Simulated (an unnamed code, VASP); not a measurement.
## Cross-check of C3N4 between VASP and the unnamed code

Wanted: the spread between two codes on one cell, functional and k mesh. Of the first pair: The structure shown is the start of the unnamed-code relaxation below; VASP solves that cell, so the two are compared at the walk's first step.

Calculated with the unnamed code; plane waves, with VASP 6.6.1 beside it; r2SCAN with D3(BJ).

**1. The structure**

The cell holds 14 atoms: 8 N and 6 C. Its edges and angles: a = 4.784 Å, b = 4.784 Å, c = 18.580 Å, α = 90.0°, β = 90.0°, γ = 120.0°. It derives from C3N4. As first built, before any earlier steps moved the atoms or strained the cell (in the runner's words): kind sheets cut from a layered crystal; sheets 2. Vacuum lies along c.

Coordinates:

```
N C
1.0
     4.78443    0.00000    0.00000
    -2.39222    4.14344    0.00000
     0.00000    0.00000   18.58002
N C
8 6
Direct
  0.50347 0.49653 0.59634
  0.50347 0.00694 0.59634
  0.99306 0.49653 0.59634
  0.00000 0.00000 0.59574
  0.83680 0.16320 0.40426
  0.83680 0.67361 0.40426
  0.32639 0.16320 0.40426
  0.33333 0.66667 0.40366
  0.35284 0.17642 0.59625
  0.82358 0.17642 0.59625
  0.82358 0.64716 0.59625
  0.68617 0.84309 0.40417
  0.15691 0.84309 0.40417
  0.15691 0.31383 0.40417
```

**2. The unnamed code: relaxation, r2SCAN with D3(BJ)**

The unnamed code runs on its default PAW (the set named soft_2) files.

The two programs are compared at the cell with which this relaxation starts, whose forces are those of its first step.

input.yaml reads:

```yaml
crystal:
  lattice:
    - [4.784433828, 0.0, 0.0]
    - [-2.392216914, 4.143441238, 0.0]
    - [0.0, 0.0, 18.5800174523]
  atoms:
    - { symbol: "N", position: [0.503471, 0.496529, 0.59634053] }
    - { symbol: "N", position: [0.503471, 0.006942, 0.59634053] }
    - { symbol: "N", position: [0.993058, 0.496529, 0.59634053] }
    - { symbol: C, position: [0.352840667, 0.176420333, 0.596250251] }
    - { symbol: C, position: [0.823579667, 0.176420333, 0.596250251] }
    - { symbol: C, position: [0.823579667, 0.647159333, 0.596250251] }
    - { symbol: "N", position: [0.0, 0.0, 0.595741809] }
    - { symbol: "N", position: [0.836804333, 0.163195667, 0.404258191] }
    - { symbol: "N", position: [0.836804333, 0.673608667, 0.404258191] }
    - { symbol: "N", position: [0.326391333, 0.163195667, 0.404258191] }
    - { symbol: C, position: [0.686174, 0.843087, 0.404167912] }
    - { symbol: C, position: [0.156913, 0.843087, 0.404167912] }
    - { symbol: C, position: [0.156913, 0.313826, 0.404167912] }
    - { symbol: "N", position: [0.333333333, 0.666666667, 0.40365947] }
kpoints:
  mp_grid: { grid: [6, 6, 1] }
scf:
  occupations: { method: fermi_dirac, width: 0.02 }
  n_extra_bands: 12
hamiltonian:
  xc: r2scan
  pseudopotentials: { kind: paw }
  dispersion: d3bj
output:
  forces: true
  write_potential: true
  volumetric_format: []
relax:
  f_tol: 0.03
  max_steps: 45
  cell: { fix: [c, alpha, beta] }
```

On the command line:

```
> dft run input.yaml --threads 4 --pin off --max-ram 12288MiB --backend cpu --events-out ev --progress --plain --runs-dir out
```

Numbers of over 12 decimals in the logs are rounded to 6 here.

The program printed:

```text
Warning: the engine holds no damping parameters fitted to this dispersion correction and functional, so the run takes those fitted to r2scan beside the three-body term, which d3bj leaves out (hamiltonian.dispersion, under Limitations)
scf.n_extra_bands = 12 over 32 filled bands (N_el = 64.0): the run solves 44 bands
Engine: dft, aarch64-unknown-linux-gnu
Pseudopotentials: kind: paw
Pseudopotential: N, paw, valence charge 5, recommended cutoff 500 eV (meta_gga), N.paw
Pseudopotential: C, paw, valence charge 4, recommended cutoff 500 eV (meta_gga), C.paw
Functional definition: r2SCAN
  parameter k0 = 0.174
  parameter k1 = 0.065
  parameter a1 = 4.9479
  exchange = r2scan_x(k0 = k0, k1 = k1, a1 = a1)
  correlation = r2scan_c
Crystal: 14 atoms, lattice volume = 368.331 Å³
Basis set: ecut = 500 eV, 9325 PW (Γ), exchange–correlation on 144×144×576 points (64 copies of the dense FFT grid, shifted against one another)
Bands: 44, of which v1, the nominal top of the filled ones, is band 32 counted from 1 (31 counted from 0)
Symmetry: 6 space group operations
Space group: P3m1 (ITA 156), of the structure as read, at distance tolerance 7.2e-5 Å
k-points: 7 of 36 (time reversal used)
Non-local potential: N, projectors of the file, l = 0: 2, l = 1: 2, l = 2: 1
Non-local potential: C, projectors of the file, l = 0: 2, l = 1: 2, l = 2: 1
PAW form: soft (Blöchl's): semilocal exchange-correlation on the pseudo side does not see the compensation charge
PAW frozen core: N, regenerated for the run's functional (the file was generated under x = pbe(κ = 0.804, μ = 0.219515), c = pbe(β = 0.066725))
PAW frozen core: C, regenerated for the run's functional (the file was generated under x = pbe(κ = 0.804, μ = 0.219515), c = pbe(β = 0.066725))
PAW one-centre angular grid: N, 302 points (default); XC on 160 Gauss nodes
PAW one-centre angular grid: C, 302 points (default); XC on 239 of its mesh's 2573 points in the sphere
Initial density: superposition of atomic densities (neutral atoms: chi_scale 0, normalization atom), corrected by the library's trained network
Initial wavefunctions: pseudopotential atomic-orbital guess
Functional: x = r2scan, c = r2scan; τ floored in thin density (d = 2e-4 eV/Å³)
SCF iter   1: F=—  HF=-4583.826068 eV  |F-HF|=—  |Δ(HF+E_count)|=         —  Δρ=1.27e-2  dr2=6.44e-1  dr2_τ=2.43e0  ethr=1.77e-3  ⟨swp⟩=13.1  Hψ=1995  notcnv=0  defer=6
preconditioner: auto → Resta (q_TF=auto, 2.038 Å⁻¹)  ε∞=2.0  [insulator: Δε(μ)=2.217 eV  Ē_g=15.650 eV  σ=0.020 eV  W_gap=1.00  n_scr=66 (ndim 8)  ℏωp=15.5 eV  f_vac=0.619  D(μ)=0.00/eV (n_scr^D=0)  ε∞_Penn≈2.0  vacuum switching on, ρ_ref=1.8e-2 e/Å³]
SCF iter   2: F=—  HF=-4583.935161 eV  |F-HF|=—  |Δ(HF+E_count)|=   1.09e-1  Δρ=7.82e-3  dr2=9.54e-2  dr2_τ=2.73e-2  ethr=1.01e-3  ⟨swp⟩=2.0  Hψ=558  notcnv=0  defer=56
SCF iter   3: F=—  HF=-4583.921966 eV  |F-HF|=—  |Δ(HF+E_count)|=   1.32e-2  Δρ=3.34e-3  dr2=1.65e-2  dr2_τ=1.80e-3  ethr=1.49e-4  ⟨swp⟩=2.0  Hψ=469  notcnv=0  defer=56
SCF iter   4: F=—  HF=-4583.921561 eV  |F-HF|=—  |Δ(HF+E_count)|=   4.05e-4  Δρ=1.15e-3  dr2=2.19e-3  dr2_τ=1.51e-4  ethr=2.58e-5  ⟨swp⟩=2.9  Hψ=504  notcnv=0  defer=56
SCF iter   5: F=—  HF=-4583.921689 eV  |F-HF|=—  |Δ(HF+E_count)|=   1.28e-4  Δρ=2.28e-4  dr2=7.77e-5  dr2_τ=1.18e-5  ethr=3.43e-6  ⟨swp⟩=2.1  Hψ=406  notcnv=0  defer=56
SCF iter   6: F=—  HF=-4583.922011 eV  |F-HF|=—  |Δ(HF+E_count)|=   3.22e-4  Δρ=4.98e-5  dr2=4.85e-6  dr2_τ=7.11e-7  ethr=1.21e-7  ⟨swp⟩=2.0  Hψ=474  notcnv=0  defer=56
SCF iter   7: F=—  HF=-4583.922017 eV  |F-HF|=—  |Δ(HF+E_count)|=   5.46e-6  Δρ=8.09e-6  dr2=1.41e-7  dr2_τ=1.53e-8  ethr=7.58e-9  ⟨swp⟩=2.0  Hψ=464  notcnv=0  defer=56
SCF iter   8: F=-4583.922017 eV  HF=-4583.922017 eV  |F-HF|=2.36e-9  |Δ(HF+E_count)|=   2.37e-7  Δρ=1.47e-6  dr2=1.11e-8  dr2_τ=9.84e-10  ethr=1.56e-10  ⟨swp⟩=8.9  Hψ=1888  notcnv=0
SCF 1 converged in 8 iterations: F = -4583.922017 eV  dr2 = 1.11e-8
  greatest PAW one-centre occupation: 0.820 electrons in one spin orbital (limit 2), on the N atom at site 9 (counted from 0), in its partial waves of l = 0
relax step   1: F+E_penalty+E_count = -4583.92201717 eV  Δ(F+E_penalty+E_count) = +0.000e0 eV  max|allowed force component| = 4.042e-1 eV/Å  Δτ_max = 0.0000 Å  P = -1.885 GPa  Ω = 368.331 Å³  fix = [c, alpha, beta]  reactions: c -0.375 GPa  (8 SCF iters, dr2 threshold 1.00e-7 eV, accepted)
Crystal: 14 atoms, lattice volume = 364.817 Å³
Basis set: ecut = 500 eV, 9217 PW (Γ), exchange–correlation on 144×144×576 points (64 copies of the dense FFT grid, shifted against one another)
Initial density: handed on by an earlier stage of this run
Initial wavefunctions: those handed on with the density
SCF iter   1: F=—  HF=-4583.423177 eV  |F-HF|=—  |Δ(HF+E_count)|=         —  Δρ=3.87e-2  dr2=3.73e0  dr2_τ=9.12e0  ethr=3.10e-3  ⟨swp⟩=8.4  Hψ=1484  notcnv=0  defer=2
[...]
SCF iter   5: F=-4584.026879 eV  HF=-4584.026879 eV  |F-HF|=2.18e-11  |Δ(HF+E_count)|=  7.28e-11  Δρ=7.47e-8  dr2=8.97e-12  dr2_τ=1.94e-12  ethr=1.00e-12  ⟨swp⟩=8.4  Hψ=1683  notcnv=0
SCF 7 converged in 5 iterations: F = -4584.026879 eV  dr2 = 8.97e-12
relax step   7: F+E_penalty+E_count = -4584.02687858 eV  Δ(F+E_penalty+E_count) = +8.667e-4 eV  max|allowed force component| = 5.341e-4 eV/Å  Δτ_max = 0.0000 Å  P = +0.001 GPa  Ω = 363.646 Å³  fix = [c, alpha, beta]  reactions: c -0.004 GPa  stress off target by 3.77e-3 GPa on what of the cell is left free  SCF on the basis re-selected at this cell (its energy is not comparable with the rows above)  (5 SCF iters)
basis re-selected at this cell: Δ(F+E_penalty+E_count) = +8.667e-4 eV, ΔP = +0.001 GPa vs the last step (what re-selecting the basis moved, of the pressure what is left beyond the Pulay correction that the steps carried, after the strain that the cell walked since its last selection, with what the two solves' SCF thresholds leave and, on support functions, any second-order correction that the steps lacked; it is no m [...]
WARN: The output density's exchange-correlation potential varies sharply where the density is thin. Do not read a vacuum level from v_tot or v_xc, or from such a field of the output density. On a cell that repeats whose density bears no net charge and no dipole along the vacuum's axis use v_es (v_loc + v_h of the components); under efield.dipole_correction with no amplitude use v_es + v_field, which holds any externa [...]
SCF converged after 5 iterations
an eigenvalue changed by more than its tolerance at an iteration that met the thresholds in force, so the SCF went on 1 time: the last check found none over its tolerance
Free energy (F): -4584.026879 eV
Harris-Foulkes:  -4584.026879 eV  (|F-HF|=2.18e-11)
Internal energy: -4584.026879 eV  (E = F + TS)
E sigma→0 (E₀):  -4584.026879 eV
Fermi energy:    -0.087151 eV
--- Per-component energies (eV) ---
  E_band       = -720.009599
  E_kinetic    = 1599.052419
  E_local      = -31390.180174  (includes V_loc(G=0)·N_el)
  E_nonlocal   = 524.916978
  E_hartree    = 14871.217558
  E_xc         = -750.176798
  E_vxc        = -1059.431774  (∫ρ·V_xc dr)
  E_paw        = -1638.700614  (= ΣΔE_a)
  E_vpaw       = -200.798123  (= ΣTr[D̂ρ^β])
  E_aug_tail   = 0.000167  (compensation charges beyond the density's cutoff)
  E_vtau       = 63.995640  (kinetic-family band-sum trace: ∫τ·v_τ [+ j·A + Jᵃ·Aᵃ] dr)
  E_ewald      = 12200.850607
  E_disp       = -0.621862  (pairwise vdW)
  E_core_change = -0.385159  (= ΣΔE_core)
  E_smearing   = -0.000000  (= −TS)
  E_closure    = -0.000000  (closes the sum)
  Σ components = -4584.026879   (vs F -4584.026879, Δ=0.00e0)
--- Forces (eV/Å), atoms counted from 1 ---
  atom   1  N     -0.00005732     0.00003309     0.00021676
  atom   2  N      0.00000000    -0.00006618     0.00021676
  atom   3  N      0.00005732     0.00003309     0.00021676
  atom   4  C      0.00016142     0.00009320    -0.00053705
  atom   5  C     -0.00016142     0.00009320    -0.00053705
  atom   6  C      0.00000000    -0.00018639    -0.00053705
  atom   7  N      0.00000000     0.00000000     0.00027802
  atom   8  N      0.00017739    -0.00010242     0.00025258
  atom   9  N      0.00000000     0.00020483     0.00025258
  atom  10  N     -0.00017739    -0.00010242     0.00025258
  atom  11  C     -0.00024770    -0.00014301    -0.00009209
  atom  12  C      0.00024770    -0.00014301    -0.00009209
  atom  13  C     -0.00000000     0.00028603    -0.00009209
  atom  14  N      0.00000000     0.00000000     0.00015943
  max |Σ_I F_I| component: 4.20e-5 eV/Å
--- Stress (GPa, compression-positive) ---
        0.003766       0.000000      -0.000000
       -0.000000       0.003766      -0.000000
       -0.000000      -0.000000      -0.004260
  P = ⅓ Tr σ = 0.0011 GPa (0.011 kbar)
--- Band table (eV; the first three rows and the last of 7) ---
  k-point 0: bands = [... 28 lower, -1.0548, -1.0548, -1.0286, -1.0286, 0.8494, 0.8494, 1.1671, 1.1671, ... 8 higher]
  k-point 1: bands = [... 28 lower, -1.6242, -1.5998, -1.1701, -1.1446, 1.0304, 1.3626, 1.3762, 1.7044, ... 8 higher]
  k-point 2: bands = [... 28 lower, -3.0236, -3.0015, -1.4075, -1.3834, 1.4391, 1.7769, 2.5316, 2.7992, ... 8 higher]
  k-point 6: bands = [... 28 lower, -2.7273, -2.6990, -2.1869, -2.1663, 1.3763, 1.4515, 4.1529, 4.1684, ... 8 higher]
--- Relaxed structure (6 steps of the walk, 6 accepted, 1 SCFs on fresh bases) ---
  F+E_penalty+E_count = -4584.02687858 eV   max|allowed force component| = 5.341e-4 eV/Å   (the final SCF, on the basis selected at the relaxed cell)
  cell:  # Å, volume = 363.6458 Å³
    - [4.753910, 0, 0]
    - [-2.376955, 4.117007, 0]
    - [0, 0, 18.5800174523]
  atoms:
    - { symbol: N, position: [0.503510, 0.496490, 0.585633] }
    - { symbol: N, position: [0.503510, 0.00702008, 0.585633] }
    - { symbol: N, position: [0.992980, 0.496490, 0.585633] }
    - { symbol: C, position: [0.353394, 0.176697, 0.585601] }
    - { symbol: C, position: [0.823303, 0.176697, 0.585601] }
    - { symbol: C, position: [0.823303, 0.646606, 0.585601] }
    - { symbol: N, position: [-2.6779546760814106e-17, -2.5945722463839976e-17, 0.585346] }
    - { symbol: N, position: [0.836802, 0.163198, 0.414829] }
    - { symbol: N, position: [0.836802, 0.673603, 0.414829] }
    - { symbol: N, position: [0.326397, 0.163198, 0.414829] }
    - { symbol: C, position: [0.686098, 0.843049, 0.414810] }
    - { symbol: C, position: [0.156951, 0.843049, 0.414810] }
    - { symbol: C, position: [0.156951, 0.313902, 0.414810] }
    - { symbol: N, position: [0.333333, 0.666667, 0.414489] }
```

The job ended after 75 s (4 threads of Arm Neoverse N1, shared host; peak memory 1.3 GiB).

The column dr2 measures how far the density is from self-consistency, as an energy; F and HF (Harris–Foulkes) agree once it is small.

(Part 1 of 2 ends here.)

[Lines on the potential files, build, host, timing and source positions are cut from VASP's logs without a mark.]

[Logs are printed without paths, hosts, clocks, repeated set-up lines and the standing remarks that a program may print on its own settings, such as how far it seeks lower states.]

[Hosts, paths, dates, database ids (printed as entryN), source tags and the programs' standing remarks are cut or masked in the printed files.]

[VASP runs that did not converge can be left out without a line of their own.]
